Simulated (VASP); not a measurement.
# Shielding tensors and field gradients of GaP, part 3 of 3

What are the shielding tensors of GaP? The cell is of the zinc-blende type, one of the forms listed for this formula. The start is a cell from a database of measured crystal structures.

VASP 6.6.1, plane waves and PAW; the level of theory is named at each step.

So far, gap on the k-mesh (eV): step 2 (ground state, PBE) 1.65; step 3 (shielding tensors) 1.59.

### 4. Another functional, PAW release LDA 64

This step: chemical shifts by linear response (GIPAW), LDA; plane waves and PAW (Ga_d, P) (VASP 6.6.1).

The functional is changed, to see how much the shieldings depend on it.

INCAR reads:

```
SYSTEM = GaP
PREC = Accurate
ENCUT = 400
EDIFF = 1E-09
NELM = 100
ISMEAR = 0
SIGMA = 0.01
LREAL = .FALSE.
ALGO = Normal
GGA = CA
NBANDS = 15
LWAVE = .FALSE.
LCHARG = .FALSE.
KPAR = 2
LCHIMAG = .TRUE.
LEFG = .TRUE.
DQ = 0.001
ICHIBARE = 1
LNMR_SYM_RED = .TRUE.
```

POSCAR reads:

```
GaP
1.0
    0.0000000000      2.7252500000      2.7252500000
    2.7252500000      0.0000000000      2.7252500000
    2.7252500000      2.7252500000      0.0000000000
Ga P
1 1
Direct
    0.0000000000      0.0000000000      0.0000000000
    0.7500000000      0.7500000000      0.7500000000
```

KPOINTS reads:

```
Automatic mesh
0
Gamma
14 14 14
0 0 0
```

PAW data sets: Ga_d and P (LDA family, release 64).

Launch:

```console
$ mpirun -np 2 vasp_std
```

Log:

```text
[banner, memory and clock lines left out]
running    2 mpi-ranks, on    1 nodes
 distrk:  each k-point on    1 cores,    2 groups
 distr:  one band on    1 cores,    1 groups

 POSCAR found type information on POSCAR GaP
 POSCAR found :  2 types and       2 ions
 LDA part: xc-table for (Slater(with rela. corr.)+CA(PZ))
 , standard interpolation
 POSCAR, INCAR and KPOINTS ok, starting setup
 FFT: planning ... GRIDC
 FFT: planning ... GRID_SOFT
 FFT: planning ... GRID
 WAVECAR not read
 entering main loop
       N       E                     dE             d eps       ncg     rms          rms(c)
DAV:   1     0.716930338171E+02    0.71693E+02   -0.79863E+03  3190   0.150E+03
DAV:   2    -0.520798535738E+01   -0.76901E+02   -0.73446E+02  3512   0.281E+02
DAV:   3    -0.106667411374E+02   -0.54588E+01   -0.54389E+01  3890   0.635E+01
DAV:   4    -0.107586839445E+02   -0.91943E-01   -0.91879E-01  3963   0.897E+00
DAV:   5    -0.107603989983E+02   -0.17151E-02   -0.17149E-02  4047   0.104E+00    0.431E+00
DAV:   6    -0.104937130883E+02    0.26669E+00   -0.38174E-01  4867   0.108E+01    0.277E+00
DAV:   7    -0.104470951068E+02    0.46618E-01   -0.85576E-02  4003   0.208E+00    0.104E+00
DAV:   8    -0.104423716157E+02    0.47235E-02   -0.11623E-02  3967   0.124E+00    0.185E-01
DAV:   9    -0.104423432579E+02    0.28358E-04   -0.10125E-03  4682   0.422E-01    0.646E-02
DAV:  10    -0.104423439127E+02   -0.65480E-06   -0.48059E-05  4767   0.789E-02    0.265E-02
DAV:  11    -0.104423502029E+02   -0.62902E-05   -0.81380E-06  3928   0.431E-02    0.671E-03
DAV:  12    -0.104423500194E+02    0.18352E-06   -0.48103E-07  3893   0.713E-03    0.463E-03
DAV:  13    -0.104423499969E+02    0.22514E-07   -0.19475E-07  4044   0.428E-03    0.843E-04
DAV:  14    -0.104423499964E+02    0.46839E-09   -0.92633E-09  3999   0.113E-03
ion   1
     0.0000000    -0.0000000    -0.0000000    -0.0000000     0.0000000     0.0000000
     0.0000481    -0.0000000    -0.0000000    -0.0000000     0.0000000     0.0000000
     0.0000628    -0.0000000    -0.0000000    -0.0000000     0.0000000     0.0000000
     0.0000820    -0.0000000    -0.0000000    -0.0000000     0.0000000     0.0000000
     0.0001070    -0.0000000    -0.0000000    -0.0000000     0.0000000     0.0000000

     0.0000000    -0.0000000    -0.0000000    -0.0000000     0.0000000     0.0000000
     0.0000481    -0.0000000    -0.0000000    -0.0000000     0.0000000     0.0000000
     0.0000628    -0.0000000    -0.0000000    -0.0000000     0.0000000     0.0000000
     0.0000820    -0.0000000    -0.0000000    -0.0000000     0.0000000     0.0000000
     0.0001070    -0.0000000    -0.0000000    -0.0000000     0.0000000     0.0000000

ion   2
     0.0000000    -0.0000000    -0.0000000     0.0000000    -0.0000000    -0.0000000
     0.0000365    -0.0000000    -0.0000000     0.0000000    -0.0000000    -0.0000000
     0.0000503    -0.0000000    -0.0000000     0.0000000    -0.0000000    -0.0000000
     0.0000692    -0.0000000    -0.0000000     0.0000000    -0.0000000    -0.0000000
     0.0000953    -0.0000000    -0.0000000     0.0000000    -0.0000000    -0.0000000

     0.0000000    -0.0000000    -0.0000000     0.0000000    -0.0000000    -0.0000000
     0.0000365    -0.0000000    -0.0000000     0.0000000    -0.0000000    -0.0000000
     0.0000503    -0.0000000    -0.0000000     0.0000000    -0.0000000    -0.0000000
     0.0000692    -0.0000000    -0.0000000     0.0000000    -0.0000000    -0.0000000
     0.0000953    -0.0000000    -0.0000000     0.0000000    -0.0000000    -0.0000000

   1 F= -.10442350E+02 E0= -.10442350E+02  d E =-.128952E-79
DAV:   1    -0.106668012340E+03   -0.10667E+03    0.00000E+00     0   0.000E+00
DAV:   2    -0.106668012340E+03    0.00000E+00    0.00000E+00     0   0.000E+00
BDIR= 1  IDIR= 2  IQ= -1
DAV:   1    -0.213330674595E+03   -0.21333E+03   -0.15202E-02  4295   0.899E-01
DAV:   2    -0.213330722174E+03   -0.47579E-04   -0.47579E-04  3330   0.160E-01
DAV:   3    -0.213330722766E+03   -0.59173E-06   -0.59171E-06  5228   0.222E-02
DAV:   4    -0.213330722768E+03   -0.17278E-08   -0.17594E-08  3715   0.905E-04
DAV:   5    -0.213330722768E+03   -0.65057E-10   -0.33468E-10  3751   0.114E-04
       N       E                     dE             d eps       ncg     rms
RMM:   1    -0.258521610150E+02   -0.25852E+02   -0.18035E+02  4048   0.151E+02
RMM:   2    -0.340305618959E+02   -0.81784E+01   -0.47537E+01  6565   0.208E+01
RMM:   3    -0.348042900556E+02   -0.77373E+00   -0.20233E+00  6368   0.534E+00
RMM:   4    -0.348779759875E+02   -0.73686E-01   -0.20876E-01  6573   0.141E+00
RMM:   5    -0.348827686076E+02   -0.47926E-02   -0.12891E-02  6515   0.358E-01
RMM:   6    -0.348831663537E+02   -0.39775E-03   -0.10980E-03  6681   0.993E-02
RMM:   7    -0.348831960524E+02   -0.29699E-04   -0.81469E-05  6606   0.283E-02
RMM:   8    -0.348831986343E+02   -0.25819E-05   -0.70450E-06  6680   0.883E-03
RMM:   9    -0.348831988262E+02   -0.19183E-06   -0.70277E-07  6516   0.279E-03
RMM:  10    -0.348831988527E+02   -0.26555E-07   -0.68751E-08  6219   0.986E-04
RMM:  11    -0.348831988550E+02   -0.22593E-08   -0.96175E-09  5638   0.357E-04
RMM:  12    -0.348831988554E+02   -0.37200E-09   -0.11702E-09  4946   0.144E-04
BDIR= 1  IDIR= 2  IQ=  0
DAV:   1    -0.213335843357E+03   -0.21334E+03   -0.52235E-10  2827   0.213E-04
DAV:   2    -0.213335843357E+03   -0.33339E-10   -0.90930E-11  2155   0.990E-05
       N       E                     dE             d eps       ncg     rms
RMM:   1    -0.258660174189E+02   -0.25866E+02   -0.18032E+02  4040   0.150E+02
RMM:   2    -0.340884278133E+02   -0.82224E+01   -0.47835E+01  6513   0.207E+01
RMM:   3    -0.348734233162E+02   -0.78500E+00   -0.20444E+00  6346   0.529E+00
RMM:   4    -0.349476308960E+02   -0.74208E-01   -0.21554E-01  6541   0.139E+00
RMM:   5    -0.349524791182E+02   -0.48482E-02   -0.12624E-02  6467   0.348E-01
RMM:   6    -0.349528552801E+02   -0.37616E-03   -0.10355E-03  6598   0.952E-02
RMM:   7    -0.349528845041E+02   -0.29224E-04   -0.81226E-05  6527   0.267E-02
RMM:   8    -0.349528871734E+02   -0.26693E-05   -0.68802E-06  6563   0.822E-03
RMM:   9    -0.349528873924E+02   -0.21898E-06   -0.76520E-07  6304   0.260E-03
RMM:  10    -0.349528874227E+02   -0.30346E-07   -0.69558E-08  5965   0.916E-04
RMM:  11    -0.349528874255E+02   -0.27949E-08   -0.10692E-08  5328   0.337E-04
RMM:  12    -0.349528874260E+02   -0.45295E-09   -0.98770E-10  4645   0.138E-04
BDIR= 1  IDIR= 2  IQ=  1
DAV:   1    -0.213341397254E+03   -0.21334E+03   -0.15197E-02  4288   0.899E-01
DAV:   2    -0.213341444756E+03   -0.47502E-04   -0.47502E-04  3330   0.160E-01
DAV:   3    -0.213341445342E+03   -0.58597E-06   -0.58596E-06  5221   0.222E-02
[...]
RMM:  10    -0.516429065431E+02   -0.66686E-07   -0.19088E-07  6425   0.129E-03
RMM:  11    -0.516429065506E+02   -0.74488E-08   -0.25520E-08  5883   0.443E-04
RMM:  12    -0.516429065513E+02   -0.73197E-09   -0.15541E-09  5161   0.167E-04
BDIR= 3  IDIR= 1  IQ=  0
DAV:   1    -0.213335843357E+03   -0.21334E+03   -0.52221E-10  2827   0.213E-04
DAV:   2    -0.213335843357E+03    0.19440E-10   -0.91172E-11  2155   0.990E-05
       N       E                     dE             d eps       ncg     rms
RMM:   1    -0.294579341113E+02   -0.29458E+02   -0.21040E+02  3785   0.167E+02
RMM:   2    -0.498175929042E+02   -0.20360E+02   -0.13428E+02  6640   0.236E+01
RMM:   3    -0.515546528266E+02   -0.17371E+01   -0.29201E+00  6280   0.554E+00
RMM:   4    -0.516528395875E+02   -0.98187E-01   -0.34645E-01  6610   0.160E+00
RMM:   5    -0.516611372775E+02   -0.82977E-02   -0.18770E-02  6374   0.397E-01
RMM:   6    -0.516616751131E+02   -0.53784E-03   -0.15494E-03  6638   0.124E-01
RMM:   7    -0.516617245274E+02   -0.49414E-04   -0.13790E-04  6553   0.364E-02
RMM:   8    -0.516617293699E+02   -0.48424E-05   -0.13298E-05  6583   0.117E-02
RMM:   9    -0.516617298728E+02   -0.50289E-06   -0.15263E-06  6433   0.370E-03
RMM:  10    -0.516617299343E+02   -0.61561E-07   -0.17373E-07  6277   0.127E-03
RMM:  11    -0.516617299413E+02   -0.69643E-08   -0.21973E-08  5690   0.439E-04
RMM:  12    -0.516617299423E+02   -0.98507E-09   -0.27090E-09  4958   0.167E-04
BDIR= 3  IDIR= 1  IQ=  1
DAV:   1    -0.213359130843E+03   -0.21336E+03   -0.14276E-02  4265   0.901E-01
DAV:   2    -0.213359180054E+03   -0.49211E-04   -0.49211E-04  3239   0.161E-01
DAV:   3    -0.213359180716E+03   -0.66149E-06   -0.66149E-06  5278   0.224E-02
DAV:   4    -0.213359180718E+03   -0.21768E-08   -0.21687E-08  3618   0.938E-04
DAV:   5    -0.213359180718E+03   -0.28251E-10   -0.32768E-10  3727   0.118E-04
       N       E                     dE             d eps       ncg     rms
RMM:   1    -0.294719688851E+02   -0.29472E+02   -0.21011E+02  3793   0.167E+02
RMM:   2    -0.498395820049E+02   -0.20368E+02   -0.13432E+02  6661   0.236E+01
RMM:   3    -0.515710089436E+02   -0.17314E+01   -0.29043E+00  6327   0.555E+00
RMM:   4    -0.516666783218E+02   -0.95669E-01   -0.32955E-01  6625   0.161E+00
RMM:   5    -0.516751408382E+02   -0.84625E-02   -0.19972E-02  6437   0.400E-01
RMM:   6    -0.516757204233E+02   -0.57959E-03   -0.15778E-03  6667   0.124E-01
RMM:   7    -0.516757718579E+02   -0.51435E-04   -0.14270E-04  6612   0.363E-02
RMM:   8    -0.516757770722E+02   -0.52143E-05   -0.14995E-05  6676   0.117E-02
RMM:   9    -0.516757775853E+02   -0.51312E-06   -0.15168E-06  6539   0.371E-03
RMM:  10    -0.516757776503E+02   -0.64932E-07   -0.20543E-07  6416   0.129E-03
RMM:  11    -0.516757776573E+02   -0.69831E-08   -0.23511E-08  5873   0.446E-04
RMM:  12    -0.516757776583E+02   -0.10497E-08   -0.32171E-09  5149   0.171E-04
RMM:  13    -0.516757776584E+02   -0.10198E-09   -0.34700E-10  4444   0.782E-05
BDIR= 3  IDIR= 2  IQ= -1
DAV:   1    -0.213330674595E+03   -0.21333E+03   -0.15202E-02  4295   0.899E-01
DAV:   2    -0.213330722174E+03   -0.47579E-04   -0.47579E-04  3330   0.160E-01
DAV:   3    -0.213330722766E+03   -0.59171E-06   -0.59171E-06  5228   0.222E-02
DAV:   4    -0.213330722768E+03   -0.17446E-08   -0.17594E-08  3715   0.905E-04
DAV:   5    -0.213330722768E+03   -0.57412E-10   -0.33458E-10  3751   0.114E-04
       N       E                     dE             d eps       ncg     rms
RMM:   1    -0.288492998131E+02   -0.28849E+02   -0.20514E+02  3722   0.169E+02
RMM:   2    -0.477906863836E+02   -0.18941E+02   -0.12328E+02  6643   0.242E+01
RMM:   3    -0.493216801959E+02   -0.15310E+01   -0.26203E+00  6307   0.578E+00
RMM:   4    -0.494122773656E+02   -0.90597E-01   -0.34642E-01  6587   0.166E+00
RMM:   5    -0.494205530275E+02   -0.82757E-02   -0.19335E-02  6447   0.405E-01
RMM:   6    -0.494211272191E+02   -0.57419E-03   -0.15341E-03  6647   0.121E-01
RMM:   7    -0.494211787309E+02   -0.51512E-04   -0.13732E-04  6590   0.352E-02
RMM:   8    -0.494211838149E+02   -0.50841E-05   -0.15513E-05  6698   0.116E-02
RMM:   9    -0.494211843531E+02   -0.53822E-06   -0.13624E-06  6480   0.360E-03
RMM:  10    -0.494211844221E+02   -0.69000E-07   -0.22682E-07  6413   0.126E-03
RMM:  11    -0.494211844299E+02   -0.77126E-08   -0.22885E-08  5800   0.429E-04
RMM:  12    -0.494211844310E+02   -0.11239E-08   -0.34286E-09  5103   0.165E-04
RMM:  13    -0.494211844311E+02   -0.11353E-09   -0.35363E-10  4396   0.764E-05
BDIR= 3  IDIR= 2  IQ=  0
DAV:   1    -0.213335843357E+03   -0.21334E+03   -0.52227E-10  2827   0.213E-04
DAV:   2    -0.213335843357E+03    0.31946E-10   -0.91175E-11  2155   0.990E-05
       N       E                     dE             d eps       ncg     rms
RMM:   1    -0.288094096852E+02   -0.28809E+02   -0.20556E+02  3718   0.169E+02
RMM:   2    -0.476027805637E+02   -0.18793E+02   -0.12213E+02  6618   0.241E+01
RMM:   3    -0.491151169468E+02   -0.15123E+01   -0.26112E+00  6263   0.574E+00
RMM:   4    -0.492055829886E+02   -0.90466E-01   -0.34760E-01  6569   0.164E+00
RMM:   5    -0.492135191612E+02   -0.79362E-02   -0.18715E-02  6395   0.400E-01
RMM:   6    -0.492140587224E+02   -0.53956E-03   -0.14549E-03  6590   0.120E-01
RMM:   7    -0.492141060318E+02   -0.47309E-04   -0.12973E-04  6525   0.346E-02
RMM:   8    -0.492141104183E+02   -0.43865E-05   -0.13099E-05  6575   0.114E-02
RMM:   9    -0.492141108976E+02   -0.47932E-06   -0.12821E-06  6352   0.357E-03
RMM:  10    -0.492141109555E+02   -0.57885E-07   -0.18360E-07  6224   0.124E-03
RMM:  11    -0.492141109622E+02   -0.67279E-08   -0.18475E-08  5594   0.421E-04
RMM:  12    -0.492141109631E+02   -0.90753E-09   -0.29009E-09  4869   0.162E-04
BDIR= 3  IDIR= 2  IQ=  1
DAV:   1    -0.213341397254E+03   -0.21334E+03   -0.15197E-02  4288   0.899E-01
DAV:   2    -0.213341444756E+03   -0.47502E-04   -0.47502E-04  3330   0.160E-01
DAV:   3    -0.213341445342E+03   -0.58596E-06   -0.58596E-06  5221   0.222E-02
DAV:   4    -0.213341445343E+03   -0.16733E-08   -0.16863E-08  3645   0.898E-04
DAV:   5    -0.213341445343E+03   -0.25608E-10   -0.32594E-10  3689   0.113E-04
       N       E                     dE             d eps       ncg     rms
RMM:   1    -0.287645214495E+02   -0.28765E+02   -0.20593E+02  3719   0.169E+02
RMM:   2    -0.474081601521E+02   -0.18644E+02   -0.12099E+02  6643   0.242E+01
RMM:   3    -0.489063503663E+02   -0.14982E+01   -0.26156E+00  6316   0.576E+00
RMM:   4    -0.489967543231E+02   -0.90404E-01   -0.34650E-01  6591   0.164E+00
RMM:   5    -0.490047308581E+02   -0.79765E-02   -0.18737E-02  6454   0.400E-01
RMM:   6    -0.490052731530E+02   -0.54229E-03   -0.14768E-03  6644   0.120E-01
RMM:   7    -0.490053208503E+02   -0.47697E-04   -0.12413E-04  6585   0.348E-02
RMM:   8    -0.490053251995E+02   -0.43492E-05   -0.13334E-05  6688   0.115E-02
RMM:   9    -0.490053256846E+02   -0.48509E-06   -0.13642E-06  6492   0.363E-03
RMM:  10    -0.490053257460E+02   -0.61358E-07   -0.20074E-07  6422   0.126E-03
RMM:  11    -0.490053257533E+02   -0.72713E-08   -0.21969E-08  5820   0.431E-04
RMM:  12    -0.490053257539E+02   -0.65413E-09   -0.17337E-09  5097   0.164E-04
       N       E                     dE             d eps       ncg     rms
RLQ:   1    -0.261154826700E+01   -0.26115E+01   -0.63445E+01  4500   0.754E+01
RLQ:   2    -0.263142357062E+01   -0.19875E-01   -0.91133E-02  6261   0.170E+00
RLQ:   3    -0.263355082705E+01   -0.21273E-02   -0.62691E-03  6253   0.512E-01
RLQ:   4    -0.263374567800E+01   -0.19485E-03   -0.10238E-03  6346   0.166E-01
RLQ:   5    -0.263376758777E+01   -0.21910E-04   -0.12035E-04  6425   0.608E-02
RLQ:   6    -0.263377074658E+01   -0.31588E-05   -0.17041E-05  6210   0.180E-02
RLQ:   7    -0.263377108806E+01   -0.34148E-06   -0.22280E-06  6071   0.682E-03
RLQ:   8    -0.263377115245E+01   -0.64392E-07   -0.36533E-07  5501   0.235E-03
RLQ:   9    -0.263377115998E+01   -0.75255E-08   -0.52419E-08  4894   0.940E-04
RLQ:  10    -0.263377116145E+01   -0.14738E-08   -0.86747E-09  4094   0.349E-04
RLQ:  11    -0.263377116163E+01   -0.17718E-09   -0.12188E-09  3700   0.157E-04
```

It took 29 min on 2 MPI ranks of AMD EPYC 7R43, shared host; peak memory 0.65 GiB; 57 min of CPU time.

Parts of OUTCAR (step 4):

```text
The static configuration has the point symmetry T_d .

 Found    104 irreducible k-points:

   NELECT =      18.0000    total number of electrons

  Total       -0.7159795     -0.7159795     -0.7159795     -0.0000000      0.0000000     -0.0000000
  in kB      -28.3375370    -28.3375370    -28.3375370     -0.0000000      0.0000000     -0.0000000
  external PRESSURE =     -28.3375370 kB  Pullay stress =       0.0000000 kB

 POSITION                                       TOTAL-FORCE (eV/Angst)
 -----------------------------------------------------------------------------------
      0.00000      0.00000      0.00000         0.000000      0.000000      0.000000
      4.08788      4.08788      4.08788        -0.000000     -0.000000     -0.000000
 -----------------------------------------------------------------------------------
    total drift:                               -0.000001     -0.000001     -0.000000

  ORBITAL MAGNETIC SUSCEPTIBILITY, excluding core contribution
 -------------------------------------------------------------
  Approximate magnetic susceptibility, pGv (10^-6 cm^3/mole)
     1        -25.382432          0.000000         -0.000000
     2          0.000000        -25.382432         -0.000000
     3          0.000000          0.000000        -25.382432
 -------------------------------------------------------------
  Approximate magnetic susceptibility, vGv (10^-6 cm^3/mole)
     1        -20.506938          0.000000         -0.000000
     2          0.000000        -20.506938         -0.000000
     3         -0.000000          0.000000        -20.506938

  BDIR labels direction of applied magnetic field (i.e. B0)
  For BDIR==1, B0 along x-axis, etc.
  Induced field listed along cartesian directions for each BDIR
 ------------------------------------------------------------------------------------------
                 EXCLUDING G=0 CONTRIBUTION              INCLUDING G=0 CONTRIBUTION
 ------------------------------------------------------------------------------------------
  ion  BDIR            X           Y           Z                X           Y           Z
          (   iso_shield        span        skew ) (   iso_shield        span        skew )
 ------------------------------------------------------------------------------------------
    1     1    1331.6404     -0.0000      0.0000        1342.2941     -0.0000      0.0000
          2      -0.0000   1331.6404      0.0000          -0.0000   1342.2941      0.0000
          3       0.0000      0.0000   1331.6404           0.0000      0.0000   1342.2941
          (    1331.6404      0.0000      0.0000 ) (    1342.2941      0.0000      0.0000 )

    2     1     312.8006      0.0000     -0.0000         323.4543      0.0000     -0.0000
          2      -0.0000    312.8006      0.0000          -0.0000    323.4543      0.0000
          3      -0.0000      0.0000    312.8006          -0.0000      0.0000    323.4543
          (     312.8006      0.0000      0.0000 ) (     323.4543      0.0000      0.0000 )
 ------------------------------------------------------------------------------------------

[... 10 parts as in an earlier step ...]

[... 1 further part left out ...]
```

This step gave:

- free energy (TOTEN): -10.44 eV
- Fermi energy: 4.634 eV
- pressure: -2.834 GPa
- gap on the k-mesh: 1.441 eV
- least direct gap on the k-mesh: 1.637 eV

Valence and core; the G = 0 term is that of a spherical sample. NMR shielding, by row:

```
atom  isotropic shielding (ppm)  span (ppm)  skew  isotropic shielding without the G = 0 term (ppm)
 Ga1                       1342           0     -                                              1332
  P2                      323.5           0     -                                             312.8
```

Electric field gradients, by row:

```
atom  Vxx (V/Å²)  Vyy (V/Å²)  Vzz (V/Å²)  asymmetry
 Ga1      -0.002      -0.002       0.004          -
  P2           0           0           0          -
```

Against the first run the largest change is -51.8 ppm, on P2.

### 5. Summary

This step: chemical shifts by linear response (GIPAW), PBE, LDA; plane waves and PAW (VASP 6.6.1).

Derived from the runs above.

Isotropic shieldings. Cost is wall time times ranks on a shared host. Shieldings by setting:

```
               run  ENCUT (eV)    k mesh  Ga1 a (ppm)  P2 c (ppm)  cost (core minutes)
         first run         400  14x14x14         1390       375.3                52.58
another functional         400  14x14x14         1342       323.5                57.71
```

### 6. What came out

```
Ga, isotropic shielding : 1389.9 ppm
P, isotropic shielding  : 375.3 ppm
```

In words: At PBE the isotropic shieldings are Ga 1389.9 ppm; P 375.3 ppm. In the first run all tensors are isotropic to 0.5 ppm, as the cubic site symmetry asks. In the undistorted cell the field gradients vanish by symmetry; what its table shows is numerical noise. Against the first shielding run, the one with another functional moves the shieldings by at most 52 ppm. Shifts were not obtained, since a shift is the shielding of a reference compound, computed alike, less these values. The G = 0 term is the part set by the sample's shape, taken here for a sphere. No finer mesh was run. The cell is of the zinc-blende type, one of the forms listed for this formula.

[Lines on the potential files, build, host, timing and source positions are cut from VASP's logs without a mark.]

[Logs are printed without paths, hosts, clocks, repeated set-up lines and the standing remarks that a program may print on its own settings, such as how far it seeks lower states.]

[Hosts, paths, dates, database ids (printed as entryN), source tags and the programs' standing remarks are cut or masked in the printed files.]
